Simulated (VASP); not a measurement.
# NbAu3 (P-6m2) in VASP: further runs

One crystal, NbAu3, is run at these levels: PBEsol; tasks: single point.

All numbers are computed with VASP 6.6.1; they aren't measurements. Logs are shortened: lines on timing, memory, paths and dates and some standing lists are left out, and cuts for length are marked.

## Step 1: The cell of the first run

It takes space group P-6m2 (No. 187, hexagonal). Conventional cell: a = 2.804 Å, b = 2.804 Å, c = 9.197 Å, α = 90.00°, β = 90.00°, γ = 120.00°. Around Nb (site symmetry -6m2) lie 6 Nb at 2.80 Å and 6 Au at 2.93 Å. Au (site symmetry -6m2) is surrounded by 12 Au at 2.69 to 2.80 Å. Au (site symmetry 3m) has 9 Au at 2.69 to 2.80 Å and 3 Nb at 2.93 Å as nearest neighbours.

The cell comes from a database or a generator and needn't be the stable form of this composition.

## Step 2: Single point, PBEsol (Os replaced by Au, lengths x 0.976, strained and moved within the space group)

INCAR

```
PREC = Accurate
ENCUT = 520
EDIFF = 1E-6
ISMEAR = 0
SIGMA = 0.1
LREAL = F
LASPH = T
NELM = 100
ALGO = Normal
ISIF = 2
LWAVE = F
LCHARG = T
GGA = PS
LELF = T
LVHAR = T
NBANDS = 31
```

KPOINTS

```
regular mesh
0
Gamma
  9 9 2
```

POSCAR

```
NbAu3
1.0
    2.8036467938      0.0000000000      0.0000000000
   -1.4018233969      2.4280293466      0.0000000000
    0.0000000000      0.0000000000      9.1973361491
Nb Au
1 3
Direct
    0.6666666700      0.3333333300      0.0000000000
    0.6666666700      0.3333333300      0.5000000000
    0.3333333300      0.6666666700      0.2657920000
    0.3333333300      0.6666666700      0.7342080000
```

Potentials or basis: VASP PAW PBE potentials, release 64 (Nb_sv, Au).

Command:

```bash
> cat potpaw_PBE.64/Nb_sv/POTCAR potpaw_PBE.64/Au/POTCAR > POTCAR
> mpirun -np 1 vasp_std > vasp.out
```

OUTCAR:

```text
PREC = Accurate
   ENCUT = 520
   EDIFF = 1E-6
   ISMEAR = 0
   LREAL = F
   LASPH = T
   NELM = 100
   ISIF = 2
   GGA = PS

 ion  position               nearest neighbor table
   1  0.667  0.333  0.000-   3 2.93   4 2.93   3 2.93   4 2.93   3 2.93   4 2.93
   2  0.667  0.333  0.500-   3 2.69   4 2.69   3 2.69   4 2.69   3 2.69   4 2.69
   3  0.333  0.667  0.266-   2 2.69   2 2.69   2 2.69   1 2.93   1 2.93   1 2.93
   4  0.333  0.667  0.734-   2 2.69   2 2.69   2 2.69   1 2.93   1 2.93   1 2.93

  LATTYP: Found a hexagonal cell.
 ALAT       =     2.8036467938
 C/A-ratio  =     3.2804903133

  Lattice vectors:

 A1 = (   2.8036467938,   0.0000000000,   0.0000000000)
 A2 = (  -1.4018233969,   2.4280293466,   0.0000000000)
 A3 = (   0.0000000000,   0.0000000000,   9.1973361491)

Analysis of symmetry for initial positions (statically):
=====================================================================
 Subroutine PRICEL returns:
 Original cell was already a primitive cell.

 Routine SETGRP: Setting up the symmetry group for a
 hexagonal supercell.

 Subroutine GETGRP returns: Found 12 space group operations
 (whereof 12 operations were pure point group operations)
 out of a pool of 24 trial point group operations.

The static configuration has the point symmetry D_3h.

Analysis of symmetry for dynamics (positions and initial velocities):
=====================================================================
 Subroutine PRICEL returns:
 Original cell was already a primitive cell.

 Routine SETGRP: Setting up the symmetry group for a
 hexagonal supercell.

 Subroutine GETGRP returns: Found 12 space group operations
 (whereof 12 operations were pure point group operations)
 out of a pool of 24 trial point group operations.

The dynamic configuration has the point symmetry D_3h.

 Subroutine INISYM returns: Found 12 space group operations
 (whereof 12 operations are pure point group operations),
 and found     1 'primitive' translations

----------------------------------------------------------------------------------------

                                     Primitive cell

  volume of cell :      62.6094

  direct lattice vectors                    reciprocal lattice vectors
     2.803646794  0.000000000  0.000000000     0.356678310  0.205928318  0.000000000
    -1.401823397  2.428029347  0.000000000     0.000000000  0.411856636  0.000000000
     0.000000000  0.000000000  9.197336149     0.000000000  0.000000000  0.108727134

  length of vectors
     2.803646794  2.803646794  9.197336149     0.411856636  0.411856636  0.108727134

  position of ions in fractional coordinates (direct lattice)
     0.666666670  0.333333330  0.000000000
     0.666666670  0.333333330  0.500000000
     0.333333330  0.666666670  0.265792000
     0.333333330  0.666666670  0.734208000

  ion indices of the primitive-cell ions
   primitive index   ion index
                 1           1
                 2           2
                 3           3
                 4           4

----------------------------------------------------------------------------------------

 KPOINTS: regular mesh

Automatic generation of k-mesh.
 Grid dimensions read from file:
 generate k-points for:    9    9    2

 Generating k-lattice:

  Cartesian coordinates                     Fractional coordinates (reciprocal lattice)
     0.039630923  0.022880924  0.000000000     0.111111111  0.000000000  0.000000000
     0.000000000  0.045761848  0.000000000     0.000000000  0.111111111  0.000000000
     0.000000000  0.000000000  0.054363567     0.000000000  0.000000000  0.500000000

  Length of vectors
     0.045761848  0.045761848  0.054363567

  Shift w.r.t. Gamma in fractional coordinates (k-lattice)
     0.000000000  0.000000000  0.000000000

 Subroutine IBZKPT returns following result:
 ===========================================

 Found     24 irreducible k-points:

 Following reciprocal coordinates:
            Coordinates               Weight
  0.000000  0.000000  0.000000      1.000000
  0.111111 -0.000000  0.000000      6.000000
  0.222222  0.000000  0.000000      6.000000
  0.333333  0.000000  0.000000      6.000000
  0.444444  0.000000  0.000000      6.000000
  0.111111  0.111111  0.000000      6.000000
[... 16 lines left out ...]
  0.333333  0.222222  0.500000     12.000000
  0.333333  0.333333  0.500000      2.000000
   k-points           NKPTS =     24   k-points in BZ     NKDIM =     24   number of bands    NBANDS=     31
   number of dos      NEDOS =    301   number of ions     NIONS =      4
   total plane-waves  NPLWV =  40320
   dimension x,y,z NGX =    24 NGY =   24 NGZ =   70
   dimension x,y,z NGXF=    48 NGYF=   48 NGZF=  140
   ions per type =               1   3
   NGX,Y,Z   is equivalent  to a cutoff of  14.23, 14.23, 12.65 a.u.
   NGXF,Y,Z  is equivalent  to a cutoff of  28.46, 28.46, 25.31 a.u.
 SYSTEM =  unknown system
   PREC   = accura    normal or accurate (medium, high low for compatibility)
   ISTART =      0    job   : 0-new  1-cont  2-samecut
   ICHARG =      2    charge: 1-file 2-atom 10-const
   ISPIN  =      1    spin polarized calculation?
   LNONCOLLINEAR =      F non collinear calculations
   LSORBIT =      F    spin-orbit coupling
   LASPH  =      T    aspherical Exc in radial PAW
   ENCUT  =  520.0 eV  38.22 Ry    6.18 a.u.   5.21  5.21 17.10*2*pi/ulx,y,z
   NELM   =    100;   NELMIN=  2; NELMDL= -5     # of ELM steps
   EDIFF  = 0.1E-05   stopping-criterion for ELM
   LREAL  =      F    real-space projection
[... 7 lines left out ...]
   TEBEG  =    0.0;   TEEND  =   0.0 temperature during run
   PSTRESS=    0.0 pullay stress
   NELECT =      46.0000    total number of electrons
   NUPDOWN=      -1.0000    fix difference up-down
   EMIN   =  10.00;   EMAX   =-10.00  energy-range for DOS
   EFERMI =   0.00;   METHOD = LEGACY
   ISMEAR =     0;   SIGMA  =   0.10  broadening in eV -4-tet -1-fermi 0-gaus
   EFERMI_NEDOS =   21; number of points for ismear=-14 and -15
   IALGO  =     38    algorithm
   IMIX   =      4    mixing-type and parameters
     AMIX     =   0.40;   BMIX     =  1.00
     AMIX_MAG =   1.60;   BMIX_MAG =  1.00
  volume/ion in A,a.u.               =      15.65       105.63
  Fermi-wavevector in a.u.,A,eV,Ry     =   1.477228  2.791557 29.690688  2.182204
  Thomas-Fermi vector in A             =   2.591658
   LORBIT       =      0    0 simple, 1 ext, 2 COOP (PROOUT), +10 PAW based schemes
   GGA     = PS    functional components
   LHFCALC =     F    Hartree Fock is set to
   AEXX    =    0.0000 exact exchange contribution
   IVDW    =     0    specifies the selected vdW correction
   LEPSILON=     F    determine dielectric tensor
   LRPA    =     F    only Hartree local field effects (RPA)
 non-spin polarized calculation
 Gauss-broadening in eV      SIGMA  =   0.10
  energy-cutoff  :      520.00
  volume of cell :       62.61
 maximum number of plane-waves:      1706
 NGX is ok and might be reduce to    24
   NGX = 11   NGY = 11   NGZ = 35

 number of electron      46.0000002 magnetization

 Free energy of the ion-electron system (eV)
  ---------------------------------------------------
  ext. energy  EPLUGINS =         0.00000000
  ---------------------------------------------------
  free energy    TOTEN  =       -22.07265135 eV

  energy without entropy =      -22.05140750  energy(sigma->0) =      -22.06202943

 E-fermi :  11.9374     XC(G=0): -13.3935

 val. band max:       11.9263780151   @ k =   0.3333   0.2222   0.5000
 cond. band min:      11.9410399571   @ k =   0.1111  -0.0000   0.5000
 fundamental gap:      0.0146619420
 Fermi energy:        11.9374055392

 k-point     1 :       0.0000    0.0000    0.0000
  band No.  band energies     occupation
      1     -43.0262      2.00000
      2     -19.3159      2.00000
      3     -18.1812      2.00000
      4     -18.1812      2.00000
      5       0.7103      2.00000
      6       2.6120      2.00000
[... 23 lines left out ...]
     30      23.2331      0.00000
     31      24.5220      0.00000

 k-point     2 :       0.1111   -0.0000    0.0000
  band No.  band energies     occupation
      1     -42.9962      2.00000
      2     -19.2851      2.00000
      3     -18.3785      2.00000
      4     -18.2249      2.00000
      5       1.1153      2.00000
      6       2.9968      2.00000
[... 23 lines left out ...]
     30      23.7144      0.00000
     31      25.1044      0.00000

 k-point     3 :       0.2222    0.0000    0.0000
  band No.  band energies     occupation
      1     -42.9194      2.00000
      2     -19.2063      2.00000
      3     -18.8600      2.00000
      4     -18.3338      2.00000
      5       2.1652      2.00000
      6       3.7752      2.00000
[... 23 lines left out ...]
     30      23.1185      0.00000
     31      23.6520      0.00000

 k-point     4 :       0.3333    0.0000    0.0000
  band No.  band energies     occupation
      1     -42.8305      2.00000
      2     -19.3801      2.00000
      3     -19.1153      2.00000
      4     -18.4551      2.00000
      5       3.1415      2.00000
      6       3.8007      2.00000
[... 23 lines left out ...]
     30      19.0828      0.00000
     31      20.5227      0.00000

 k-point     5 :       0.4444    0.0000    0.0000
  band No.  band energies     occupation
      1     -42.7716      2.00000
      2     -19.7060      2.00000
      3     -19.0551      2.00000
      4     -18.5327      2.00000
      5       3.3611      2.00000
      6       3.5478      2.00000
[... 23 lines left out ...]
     30      18.3848      0.00000
     31      20.0576      0.00000
[... 542 lines left out ...]
     30      18.2397      0.00000
     31      19.4218      0.00000

 k-point    22 :       0.2222    0.2222    0.5000
  band No.  band energies     occupation
      1     -42.7911      2.00000
      2     -19.4022      2.00000
      3     -19.0751      2.00000
      4     -18.7327      2.00000
      5       3.8399      2.00000
      6       4.1966      2.00000
[... 23 lines left out ...]
     30      19.8064      0.00000
     31      20.0117      0.00000

 k-point    23 :       0.3333    0.2222    0.5000
  band No.  band energies     occupation
      1     -42.7458      2.00000
      2     -19.5181      2.00000
      3     -19.0288      2.00000
      4     -18.9407      2.00000
      5       4.0766      2.00000
      6       4.0957      2.00000
[... 23 lines left out ...]
     30      18.5082      0.00000
     31      19.7826      0.00000

 k-point    24 :       0.3333    0.3333    0.5000
  band No.  band energies     occupation
      1     -42.7301      2.00000
      2     -19.2940      2.00000
      3     -19.2866      2.00000
      4     -19.0128      2.00000
      5       4.2977      2.00000
      6       4.4199      2.00000
[... 23 lines left out ...]
     30      17.9331      0.00000
     31      20.0052      0.00000

------------------------ aborting loop because EDIFF is reached ----------------------------------------

  FORCE on cell =-STRESS in cart. coord.  units (eV):
  Direction    XX          YY          ZZ          XY          YZ          ZX
  --------------------------------------------------------------------------------------
  -------------------------------------------------------------------------------------
  Total        8.7041140      8.7041140      8.8161311      0.0000000      0.0000000      0.0000000
  in kB      222.7387920    222.7387920    225.6053171      0.0000000      0.0000000      0.0000000
  external PRESSURE =     223.6943004 kB  Pullay stress =       0.0000000 kB

 VOLUME and BASIS-vectors are now :
 -----------------------------------------------------------------------------
  energy-cutoff  :      520.00
  volume of cell :       62.61
      direct lattice vectors                 reciprocal lattice vectors
     2.803646794  0.000000000  0.000000000     0.356678310  0.205928318  0.000000000
    -1.401823397  2.428029347  0.000000000     0.000000000  0.411856636  0.000000000
     0.000000000  0.000000000  9.197336149     0.000000000  0.000000000  0.108727134

 POSITION                                       TOTAL-FORCE (eV/Angst)
 -----------------------------------------------------------------------------------
      1.40182      0.80934      0.00000        -0.000000      0.000000      0.000000
      1.40182      0.80934      4.59867         0.000000     -0.000000      0.000000
     -0.00000      1.61869      2.44458         0.000000     -0.000000     -2.540609
     -0.00000      1.61869      6.75276         0.000000     -0.000000      2.540609
 -----------------------------------------------------------------------------------
    total drift:                               -0.000021      0.000012      0.000000

  FREE ENERGIE OF THE ION-ELECTRON SYSTEM (eV)
  ---------------------------------------------------
  free  energy   TOTEN  =       -22.0726513526 eV

  energy  without entropy=      -22.0514075023  energy(sigma->0) =      -22.06202943
```

Wall time 44 s (1 thread of AMD EPYC 9R14 (Zen 4), shared host); peak memory 0.18 GiB.

Results:

```
Free energy            : -22.0727 eV
Pressure               : 22.4 GPa
Largest force          : 2.541 eV/Å
Band gap on the k mesh : none (metal or under the smearing width)
```

Forces on the atoms (eV/Å):
```
Nb   0.000  0.000  0.000
Au   0.000  0.000  0.000
Au   0.000  0.000 -2.541
Au   0.000  0.000  2.541
```

Levels at points of the mesh, in eV from the Fermi level:
| k point | band 20 | band 21 | band 22 | band 23 | band 24 | band 25 | band 26 | band 27 |
| --- | --- | --- | --- | --- | --- | --- | --- | --- |
| (0.00, 0.00, 0.00) | -3.47 | -2.79 | -2.79 | -2.79 | -1.14 | 0.34 | 0.34 | 3.31 |
| (0.00, 0.00, 0.50) | -3.46 | -3.40 | -2.82 | -2.82 | -1.98 | 0.35 | 0.35 | 3.32 |

Caveat: so large a pressure means that the cell lies far from this level's equilibrium, or that cutoff or potentials fall short; the potentials were made for another functional, which shifts forces and pressure.

[end of part 1 of 2]
